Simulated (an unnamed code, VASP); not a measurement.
# MoSe2 in two plane-wave programs, part 2 of 2

Aim: how closely do two programs agree when they are given the same cell, functional and k mesh? The cell is taken from a series of runs on this material, whose earlier steps may have relaxed, scaled, displaced or heated it; both programs get it as it stands.

VASP 6.6.1 and the unnamed code.

So far: Set-up; the unnamed code: zone-centre phonons, PBE with D3(BJ).

### Step 3. VASP: zone-centre phonons, PBE with D3(BJ)

Level of this step: PBE with D3(BJ), no spin polarisation; plane waves and PAW (Se, Mo_sv) (VASP).

The same cell, functional and mesh now go to VASP, with its own data sets.

Lines of VASP's logs that name or quote its potential files are left out.

INCAR

```
SYSTEM = MoSe2
PREC = Accurate
ENCUT = 500
EDIFF = 1E-08
NELM = 120
ISMEAR = 0
SIGMA = 0.01
LREAL = .FALSE.
ALGO = Normal
GGA = PE
IVDW = 12
NBANDS = 32
LASPH = .TRUE.
LORBIT = 11
LWAVE = .FALSE.
LCHARG = .FALSE.
ISIF = 2
IBRION = 6
NFREE = 2
POTIM = 0.015
NSW = 1
GGA_COMPAT = .FALSE.
EFERMI = MIDGAP
KPAR = 2
```

POSCAR

```
MoSe2
1.0
    3.2507956344      0.0000000000      0.0000000000
   -1.6253978172      2.8152716019      0.0000000000
    0.0000000000      0.0000000000     12.4186545536
Se Mo
4 2
Direct
    0.3333333333      0.6666666667      0.6149982126
    0.6666666667      0.3333333333      0.1149982126
    0.3333333333      0.6666666667      0.8850017874
    0.6666666667      0.3333333333      0.3850017874
    0.3333333333      0.6666666667      0.2500000000
    0.6666666667      0.3333333333      0.7500000000
```

KPOINTS

```
Automatic mesh
0
Gamma
12 12 3
0 0 0
```

PAW data sets: Se and Mo_sv (PBE family, release 64).

The run is started by

```bash
mpirun -np 2 vasp_std
```

Numbers of over 12 decimals in the logs are rounded to 6 here.

The program printed:

```text
[banner, memory and clock lines left out]
running    2 mpi-ranks, on    1 nodes
 distrk:  each k-point on    1 cores,    2 groups
 distr:  one band on    1 cores,    1 groups

 POSCAR found type information on POSCAR SeMo
 POSCAR found :  2 types and       6 ions
 LDA part: xc-table for (Slater+PW92), standard interpolation
 POSCAR, INCAR and KPOINTS ok, starting setup
 FFT: planning ... GRIDC
 FFT: planning ... GRID_SOFT
 FFT: planning ... GRID
 WAVECAR not read
 entering main loop
       N       E                     dE             d eps       ncg     rms          rms(c)
DAV:   1     0.432376469610E+03    0.43238E+03   -0.28570E+04  2720   0.148E+03
DAV:   2    -0.173939445703E+02   -0.44977E+03   -0.43846E+03  2992   0.374E+02
DAV:   3    -0.410155763818E+02   -0.23622E+02   -0.23342E+02  3032   0.738E+01
DAV:   4    -0.414948337131E+02   -0.47926E+00   -0.47656E+00  2976   0.103E+01
DAV:   5    -0.415070857050E+02   -0.12252E-01   -0.12245E-01  3064   0.139E+00    0.260E+01
DAV:   6    -0.403158235185E+02    0.11913E+01   -0.12726E+01  2624   0.193E+01    0.770E+00
DAV:   7    -0.400205625242E+02    0.29526E+00   -0.85285E+00  2696   0.137E+01    0.685E+00
DAV:   8    -0.396485039452E+02    0.37206E+00   -0.14367E+00  2920   0.631E+00    0.180E+00
DAV:   9    -0.396545024085E+02   -0.59985E-02   -0.12540E-01  3112   0.176E+00    0.104E+00
DAV:  10    -0.396495047240E+02    0.49977E-02   -0.27291E-02  3016   0.980E-01    0.137E-01
DAV:  11    -0.396497194110E+02   -0.21469E-03   -0.10260E-03  3040   0.169E-01    0.517E-02
DAV:  12    -0.396497076804E+02    0.11731E-04   -0.22157E-04  3024   0.866E-02    0.191E-02
DAV:  13    -0.396497208829E+02   -0.13203E-04   -0.31385E-05  2960   0.291E-02    0.142E-02
DAV:  14    -0.396497210358E+02   -0.15291E-06   -0.95786E-06  3088   0.158E-02    0.307E-03
DAV:  15    -0.396497209267E+02    0.10910E-06   -0.41131E-07  2840   0.308E-03    0.316E-03
DAV:  16    -0.396497209513E+02   -0.24535E-07   -0.14646E-07  2784   0.192E-03    0.263E-04
DAV:  17    -0.396497209392E+02    0.12081E-07   -0.65565E-09  1984   0.430E-04    0.587E-05
DAV:  18    -0.396497209436E+02   -0.43956E-08   -0.10286E-09  1808   0.148E-04
   1 F= -.42648031E+02 E0= -.42648031E+02  d E =0.000000E+00
[... from here on, the cycles between the ionic steps are left out ...]
   2 F= -.42647051E+02 E0= -.42647051E+02  d E =0.000000E+00
   3 F= -.42647051E+02 E0= -.42647051E+02  d E =0.000000E+00
   4 F= -.42645632E+02 E0= -.42645632E+02  d E =0.000000E+00
   5 F= -.42646837E+02 E0= -.42646837E+02  d E =0.000000E+00
   6 F= -.42645994E+02 E0= -.42645994E+02  d E =0.000000E+00
   7 F= -.42645994E+02 E0= -.42645994E+02  d E =0.000000E+00
   8 F= -.42644942E+02 E0= -.42644942E+02  d E =0.000000E+00
 Finite differences progress:
  Degree of freedom:   4/  4
  Displacement:        1/  2
  Total:               7/  8
 bond charge predicted
       N       E                     dE             d eps       ncg     rms          rms(c)
DAV:   1    -0.396334297720E+02    0.13195E-01   -0.54890E+00  3200   0.158E+01    0.328E-01
DAV:   2    -0.396468921884E+02   -0.13462E-01   -0.14285E-01  3744   0.237E+00    0.131E-01
DAV:   3    -0.396466107186E+02    0.28147E-03   -0.18940E-03  4056   0.267E-01    0.719E-02
DAV:   4    -0.396466203735E+02   -0.96549E-05   -0.67346E-04  3976   0.132E-01    0.387E-02
DAV:   5    -0.396466228700E+02   -0.24965E-05   -0.88026E-05  4176   0.519E-02    0.247E-02
DAV:   6    -0.396466248352E+02   -0.19652E-05   -0.13225E-05  4128   0.229E-02    0.115E-02
DAV:   7    -0.396466251664E+02   -0.33119E-06   -0.31191E-06  4216   0.104E-02    0.337E-03
DAV:   8    -0.396466251245E+02    0.41848E-07   -0.10342E-06  3992   0.605E-03    0.112E-03
DAV:   9    -0.396466251215E+02    0.30304E-08   -0.94978E-08  4056   0.174E-03
   9 F= -.42644942E+02 E0= -.42644942E+02  d E =0.000000E+00
 Finite differences progress:
  Degree of freedom:   4/  4
  Displacement:        2/  2
  Total:               8/  8
```

Hardware: 2 MPI ranks of Intel Xeon Platinum 8375C at 2.90GHz (Ice Lake), shared host.

Parts of OUTCAR (step 3):

```text
ion  position               nearest neighbor table
   1  0.333  0.667  0.615-   6 2.52   6 2.52   6 2.52
   2  0.667  0.333  0.115-   5 2.52   5 2.52   5 2.52
   3  0.333  0.667  0.885-   6 2.52   6 2.52   6 2.52
   4  0.667  0.333  0.385-   5 2.52   5 2.52   5 2.52
   5  0.333  0.667  0.250-   2 2.52   4 2.52   2 2.52   4 2.52   2 2.52   4 2.52
   6  0.667  0.333  0.750-   1 2.52   3 2.52   1 2.52   3 2.52   1 2.52   3 2.52

  LATTYP: Found a hexagonal cell.
 ALAT       =     3.2507956344
 C/A-ratio  =     3.8201892553

 Subroutine GETGRP returns: Found 24 space group operations
 (whereof 12 operations were pure point group operations)

The static configuration has the point symmetry D_3d.
 The point group associated with its full space group is D_6h.

 Found     38 irreducible k-points:

   k-points           NKPTS =     38   k-points in BZ     NKDIM =     38   number of bands    NBANDS=     32

   dimension x,y,z NGX =    24 NGY =   24 NGZ =   96
   dimension x,y,z NGXF=    48 NGYF=   48 NGZF=  192

   ENCUT  =  500.0 eV  36.75 Ry    6.06 a.u.   5.93  5.93 22.64*2*pi/ulx,y,z

   NELECT =      52.0000    total number of electrons

 k-points in reciprocal lattice and weights: Automatic mesh
   0.00000000  0.00000000  0.00000000       0.002
   0.08333333 -0.00000000  0.00000000       0.014
   0.16666667 -0.00000000  0.00000000       0.014
   0.25000000  0.00000000  0.00000000       0.014
   0.33333333  0.00000000  0.00000000       0.014
   0.41666667 -0.00000000  0.00000000       0.014
   0.50000000  0.00000000  0.00000000       0.007
   0.08333333  0.08333333  0.00000000       0.014
   0.16666667  0.08333333  0.00000000       0.028
[...]
0.33333333  0.25000000  0.33333333       0.056
   0.33333333  0.33333333  0.33333333       0.009

 Edisp (eV)   -2.99832

 average (electrostatic) potential at core
       1 -51.3384       2 -51.3370       3 -51.3343       4 -51.3364       5 -74.6879
       6 -74.6879

 E-fermi :   7.6184

 k-point     1 :       0.0000    0.0000    0.0000
  band No.  band energies     occupation
    ...
     22       5.7793      2.00000
     23       5.7793      2.00000
     24       5.9302      2.00000
     25       6.7763      2.00000
     26       7.3066      2.00000
     27       9.7212      0.00000
     28       9.7212      0.00000
     29       9.8219      0.00000
     30       9.8219      0.00000
     31       9.8624      0.00000
    ...

 k-point     2 :       0.0833   -0.0000    0.0000
  band No.  band energies     occupation
    ...
     22       5.6184      2.00000
     23       5.7594      2.00000
     24       5.9653      2.00000
     25       6.8426      2.00000
     26       7.0980      2.00000
     27       9.5313      0.00000
     28       9.5627      0.00000
     29       9.6159      0.00000
     30       9.6528      0.00000
     31       9.7394      0.00000
    ...

 k-point     3 :       0.1667   -0.0000    0.0000
  band No.  band energies     occupation
    ...
     22       5.2432      2.00000
     23       5.5528      2.00000
     24       6.0029      2.00000
     25       6.4938      2.00000
     26       6.5435      2.00000
     27       8.8228      0.00000
     28       9.1961      0.00000
     29       9.2740      0.00000
     30       9.4276      0.00000
     31       9.6786      0.00000
    ...

  FREE ENERGIE OF THE ION-ELECTRON SYSTEM (eV)
  ---------------------------------------------------
  free  energy   TOTEN  =       -42.6449415169 eV

  energy  without entropy=      -42.6449415169  energy(sigma->0) =      -42.64494152

 Eigenvectors and eigenvalues of the dynamical matrix
 ----------------------------------------------------

   1 f  =   10.673035 THz    67.060654 2PiTHz  356.014110 cm-1    44.140104 meV
             X         Y         Z           dx          dy          dz
     -0.000000  1.876848  7.637450     0.000000   -0.000000    0.312043
      1.625398  0.938424  1.428123     0.000000   -0.000000   -0.312043
     -0.000000  1.876848 10.990531     0.000000   -0.000000    0.312043
      1.625398  0.938424  4.781204     0.000000   -0.000000   -0.312043
     -0.000000  1.876848  3.104664    -0.000000    0.000000    0.552502
      1.625398  0.938424  9.313991    -0.000000    0.000000   -0.552502

   2 f  =   10.521929 THz    66.111228 2PiTHz  350.973765 cm-1    43.515181 meV
             X         Y         Z           dx          dy          dz
     -0.000000  1.876848  7.637450     0.000000    0.000000   -0.307440
      1.625398  0.938424  1.428123     0.000000    0.000000   -0.307440
     -0.000000  1.876848 10.990531     0.000000    0.000000   -0.307440
      1.625398  0.938424  4.781204     0.000000    0.000000   -0.307440
     -0.000000  1.876848  3.104664    -0.000000   -0.000000    0.557639
      1.625398  0.938424  9.313991    -0.000000   -0.000000    0.557639

   3 f  =    8.588694 THz    53.964355 2PiTHz  286.487989 cm-1    35.519968 meV
             X         Y         Z           dx          dy          dz
     -0.000000  1.876848  7.637450     0.307357   -0.000005    0.000000
      1.625398  0.938424  1.428123     0.307357   -0.000005   -0.000000
     -0.000000  1.876848 10.990531     0.307357   -0.000005    0.000000
      1.625398  0.938424  4.781204     0.307357   -0.000005    0.000000
     -0.000000  1.876848  3.104664    -0.557730    0.000009   -0.000000
      1.625398  0.938424  9.313991    -0.557730    0.000009    0.000000

   4 f  =    8.588694 THz    53.964355 2PiTHz  286.487989 cm-1    35.519968 meV
             X         Y         Z           dx          dy          dz
     -0.000000  1.876848  7.637450    -0.000005   -0.307357   -0.000000
      1.625398  0.938424  1.428123    -0.000005   -0.307357   -0.000000
     -0.000000  1.876848 10.990531    -0.000005   -0.307357   -0.000000
      1.625398  0.938424  4.781204    -0.000005   -0.307357    0.000000
     -0.000000  1.876848  3.104664     0.000009    0.557730   -0.000000
      1.625398  0.938424  9.313991     0.000009    0.557730    0.000000

   5 f  =    8.576021 THz    53.884731 2PiTHz  286.065276 cm-1    35.467558 meV
             X         Y         Z           dx          dy          dz
     -0.000000  1.876848  7.637450    -0.306749   -0.000005    0.000000
      1.625398  0.938424  1.428123     0.306749    0.000005   -0.000000
     -0.000000  1.876848 10.990531    -0.306749   -0.000005   -0.000000
      1.625398  0.938424  4.781204     0.306749    0.000005    0.000000
     -0.000000  1.876848  3.104664    -0.558400   -0.000009    0.000000
      1.625398  0.938424  9.313991     0.558400    0.000009    0.000000

   6 f  =    8.576021 THz    53.884731 2PiTHz  286.065276 cm-1    35.467558 meV
             X         Y         Z           dx          dy          dz
     -0.000000  1.876848  7.637450     0.000005   -0.306749    0.000000
      1.625398  0.938424  1.428123    -0.000005    0.306749    0.000000
     -0.000000  1.876848 10.990531     0.000005   -0.306749    0.000000
      1.625398  0.938424  4.781204    -0.000005    0.306749   -0.000000
     -0.000000  1.876848  3.104664     0.000009   -0.558400   -0.000000
      1.625398  0.938424  9.313991    -0.000009    0.558400    0.000000

   7 f  =    7.531584 THz    47.322338 2PiTHz  251.226598 cm-1    31.148114 meV
             X         Y         Z           dx          dy          dz
     -0.000000  1.876848  7.637450    -0.000000   -0.000000   -0.500000
      1.625398  0.938424  1.428123    -0.000000    0.000000   -0.500000
     -0.000000  1.876848 10.990531    -0.000000    0.000000    0.500000
      1.625398  0.938424  4.781204    -0.000000   -0.000000    0.500000
     -0.000000  1.876848  3.104664     0.000000   -0.000000    0.000000
      1.625398  0.938424  9.313991     0.000000   -0.000000   -0.000000

   8 f  =    7.235330 THz    45.460920 2PiTHz  241.344635 cm-1    29.922908 meV
             X         Y         Z           dx          dy          dz
     -0.000000  1.876848  7.637450     0.000000    0.000000    0.500000
      1.625398  0.938424  1.428123    -0.000000    0.000000   -0.500000
     -0.000000  1.876848 10.990531    -0.000000    0.000000   -0.500000
      1.625398  0.938424  4.781204    -0.000000    0.000000    0.500000
     -0.000000  1.876848  3.104664     0.000000   -0.000000    0.000000
      1.625398  0.938424  9.313991    -0.000000    0.000000    0.000000

   9 f  =    5.130547 THz    32.236180 2PiTHz  171.136638 cm-1    21.218229 meV
             X         Y         Z           dx          dy          dz
     -0.000000  1.876848  7.637450     0.500000   -0.000000   -0.000000
      1.625398  0.938424  1.428123     0.500000   -0.000000    0.000000
     -0.000000  1.876848 10.990531    -0.500000    0.000000    0.000000
      1.625398  0.938424  4.781204    -0.500000    0.000000   -0.000000
     -0.000000  1.876848  3.104664    -0.000000   -0.000000   -0.000000
      1.625398  0.938424  9.313991    -0.000000    0.000000    0.000000

  10 f  =    5.130547 THz    32.236180 2PiTHz  171.136638 cm-1    21.218229 meV
             X         Y         Z           dx          dy          dz
     -0.000000  1.876848  7.637450    -0.000000   -0.500000   -0.000000
      1.625398  0.938424  1.428123    -0.000000   -0.500000   -0.000000
     -0.000000  1.876848 10.990531     0.000000    0.500000    0.000000
      1.625398  0.938424  4.781204     0.000000    0.500000    0.000000
     -0.000000  1.876848  3.104664    -0.000000    0.000000   -0.000000
      1.625398  0.938424  9.313991    -0.000000    0.000000    0.000000

  11 f  =    5.024282 THz    31.568496 2PiTHz  167.592012 cm-1    20.778752 meV
             X         Y         Z           dx          dy          dz
     -0.000000  1.876848  7.637450     0.500000   -0.000070   -0.000000
      1.625398  0.938424  1.428123    -0.500000    0.000070   -0.000000
     -0.000000  1.876848 10.990531    -0.500000    0.000070    0.000000
      1.625398  0.938424  4.781204     0.500000   -0.000070    0.000000
     -0.000000  1.876848  3.104664     0.000000   -0.000000   -0.000000
      1.625398  0.938424  9.313991    -0.000000    0.000000   -0.000000

  12 f  =    5.024282 THz    31.568496 2PiTHz  167.592012 cm-1    20.778752 meV
             X         Y         Z           dx          dy          dz
     -0.000000  1.876848  7.637450    -0.000070   -0.500000    0.000000
      1.625398  0.938424  1.428123     0.000070    0.500000    0.000000
     -0.000000  1.876848 10.990531     0.000070    0.500000   -0.000000
      1.625398  0.938424  4.781204    -0.000070   -0.500000   -0.000000
     -0.000000  1.876848  3.104664    -0.000000   -0.000000    0.000000
      1.625398  0.938424  9.313991    -0.000000    0.000000   -0.000000

  13 f  =    1.989351 THz    12.499464 2PiTHz   66.357622 cm-1     8.227293 meV
             X         Y         Z           dx          dy          dz
     -0.000000  1.876848  7.637450    -0.000000   -0.000000   -0.390678
      1.625398  0.938424  1.428123     0.000000    0.000000    0.390678
     -0.000000  1.876848 10.990531    -0.000000   -0.000000   -0.390678
      1.625398  0.938424  4.781204     0.000000    0.000000    0.390678
     -0.000000  1.876848  3.104664     0.000000    0.000000    0.441295
      1.625398  0.938424  9.313991    -0.000000   -0.000000   -0.441295
    [... 42 further lines ...]
      1.625398  0.938424  4.781204    -0.000000    0.000000   -0.394310
     -0.000000  1.876848  3.104664    -0.000000    0.000000   -0.434786
      1.625398  0.938424  9.313991    -0.000000    0.000000   -0.434786

 ELASTIC MODULI CONTR FROM IONIC RELAXATION (kBar)
 Direction    XX          YY          ZZ          XY          YZ          ZX
 --------------------------------------------------------------------------------
 XX        -387.2698   -206.2097   -764.3084     -0.0000      0.0000     -0.0000
 YY        -206.2097   -387.2698   -764.3084      0.0000      0.0000      0.0000
 ZZ        -764.3084   -764.3084  -1968.6185     -0.0000      0.0000      0.0000
 XY          -0.0000      0.0000     -0.0000    -90.5301     -0.0000     -0.0000
 YZ           0.0000      0.0000      0.0000     -0.0000  -1084.5959      0.0000
 ZX          -0.0000      0.0000      0.0000     -0.0000      0.0000  -1084.5942
 --------------------------------------------------------------------------------

 total charge
# of ion       s       p       d       tot
------------------------------------------
    1        1.482   2.336   0.070   3.888
    2        1.482   2.336   0.070   3.888
    3        1.482   2.336   0.070   3.888
    4        1.482   2.336   0.070   3.888
    5        2.278   6.192   3.981  12.452
    6        2.278   6.192   3.981  12.452
--------------------------------------------------
tot         10.485  21.730   8.241  40.456

[... 1 further part left out ...]
```

This run has no spin polarisation, so a moment on Mo, if there is one, isn't seen. The last energy, forces, stress and levels in OUTCAR belong to the last displaced cell, not to the cell of POSCAR.

Levels, forces or a CONTCAR printed for this step are those of its last displaced cell, not of the structure at rest.

### Step 4. Comparison

Known differences besides the potentials themselves: fixed occupations in the unnamed code, narrow Gaussian smearing in VASP; the data sets hold 92 valence electrons in the unnamed code (on its PAW soft_1 files) and 52 in VASP; the cutoff is 420 eV in the unnamed code and 500 eV in VASP; the unnamed code takes the dispersion share of the force constants at frozen C6 weights, VASP differentiates the full forces; VASP uses finite displacements, the unnamed code perturbation theory. Total energies have different zeros and are not compared.

The two programs side by side:

```
                    quantity  unnamed  VASP  difference
  optical mode 1 to 2 (cm⁻¹)    37.3   37.5        -0.2
       optical mode 3 (cm⁻¹)    66.3   66.4     -0.06 %
  optical mode 4 to 5 (cm⁻¹)   167.3  167.6     -0.17 %
  optical mode 6 to 7 (cm⁻¹)   170.8  171.1     -0.17 %
       optical mode 8 (cm⁻¹)   240.5  241.3     -0.35 %
       optical mode 9 (cm⁻¹)   250.4  251.2     -0.34 %
optical mode 10 to 11 (cm⁻¹)   285.7  286.1     -0.13 %
optical mode 12 to 13 (cm⁻¹)   286.1  286.5     -0.13 %
      optical mode 14 (cm⁻¹)   349.9  351.0     -0.30 %
      optical mode 15 (cm⁻¹)   354.9  356.0     -0.32 %
```

Modes are paired by rising frequency, not by their patterns, so a pair may set unlike modes beside each other; they are those without the splitting of longitudinal modes.

### Step 5. Summary of results

- r.m.s. difference of the optical zone-centre modes, each program's sorted by frequency (zone-centre phonons, PBE with D3(BJ)): 0.56 cm⁻¹

What this shows: The r.m.s. difference of the optical zone-centre modes, each program's sorted by frequency is 0.56 cm⁻¹ (zone-centre phonons, PBE with D3(BJ)). The data sets hold unlike numbers of valence electrons (92 in the unnamed code and 52 in VASP), so part of the differences may come from the potentials. Such differences can come from data sets, numerical settings and the points named under the comparisons, not from the functional's error against experiment.

[Lines on the potential files, build, host, timing and source positions are cut from VASP's logs without a mark.]

[Logs are printed without paths, hosts, clocks, repeated set-up lines and the standing remarks that a program may print on its own settings, such as how far it seeks lower states.]

[Hosts, paths, dates, database ids (printed as entryN), source tags and the programs' standing remarks are cut or masked in the printed files.]

[VASP runs that did not converge can be left out without a line of their own.]
